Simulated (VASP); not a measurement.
# GaN: relaxation of the cell

GaN, F-43m (no. 216), 2 atoms in the cell. R2SCAN; PAW potentials Ga_d, N (PBE set).

## Input

INCAR.step1:
```
ALGO = Normal ; EDIFF = 1E-8
EDIFFG = -0.005 ; ENCUT = 720
IBRION = 2 ; ISIF = 3
ISMEAR = 0 ; KPAR = 4
LASPH = True ; LCHARG = False
LMIXTAU = True ; LREAL = False
LWAVE = False ; METAGGA = R2SCAN
NELM = 120 ; NSW = 60
PREC = Accurate ; SIGMA = 0.02
```

INCAR.step2, as INCAR.step1 but for:
```
- EDIFFG = -0.005
- IBRION = 2
+ EDIFFG = -0.001
+ IBRION = 1
```

KPOINTS:
```
k-points
0
Gamma
  12 12 12
```

POSCAR.step1:
```
GaN
1.0
    0.0000000000      2.2535006075      2.2535006075
    2.2535006075      0.0000000000      2.2535006075
    2.2535006075      2.2535006075      0.0000000000
Ga N
1 1
Direct
    0.0000000000      0.0000000000      0.0000000000
    0.2500000000      0.2500000000      0.2500000000
```

Commands (each step's output is kept before the next begins):
```
cat potpaw_PBE.64/Ga_d/POTCAR potpaw_PBE.64/N/POTCAR > POTCAR
cp INCAR.step1 INCAR
cp POSCAR.step1 POSCAR
mpirun -np 4 vasp_std > vasp.out
cp CONTCAR POSCAR
cp INCAR.step2 INCAR
mpirun -np 4 vasp_std > vasp.out
```

## Result

- Volume (A^3): 22.890
- Pressure left (GPa): 0.00
- Ionic steps: 4
- SCF steps in all: 72

Ionic steps (each pass sets up its plane waves anew for its first cell):

| Pass | Step | Energy (eV) | Volume (A^3/atom) | Pressure (GPa) | SCF steps |
|---|---|---|---|---|---|
| 1 | 1 | -21.89828 | 11.4439 | 0.02 | 27 |
| 2 | 2 | -21.89828 | 11.4439 | 0.02 | 27 |
| 2 | 3 | -21.89828 | 11.4458 | -0.02 | 9 |
| 2 | 4 | -21.89828 | 11.4448 | 0.00 | 9 |

The volume after each pass is 11.4439, 11.4448 A^3/atom.

VASP 6.6.1 took 96 s on 4 cores (Intel Xeon 6975P-C (Granite Rapids)), a shared host.
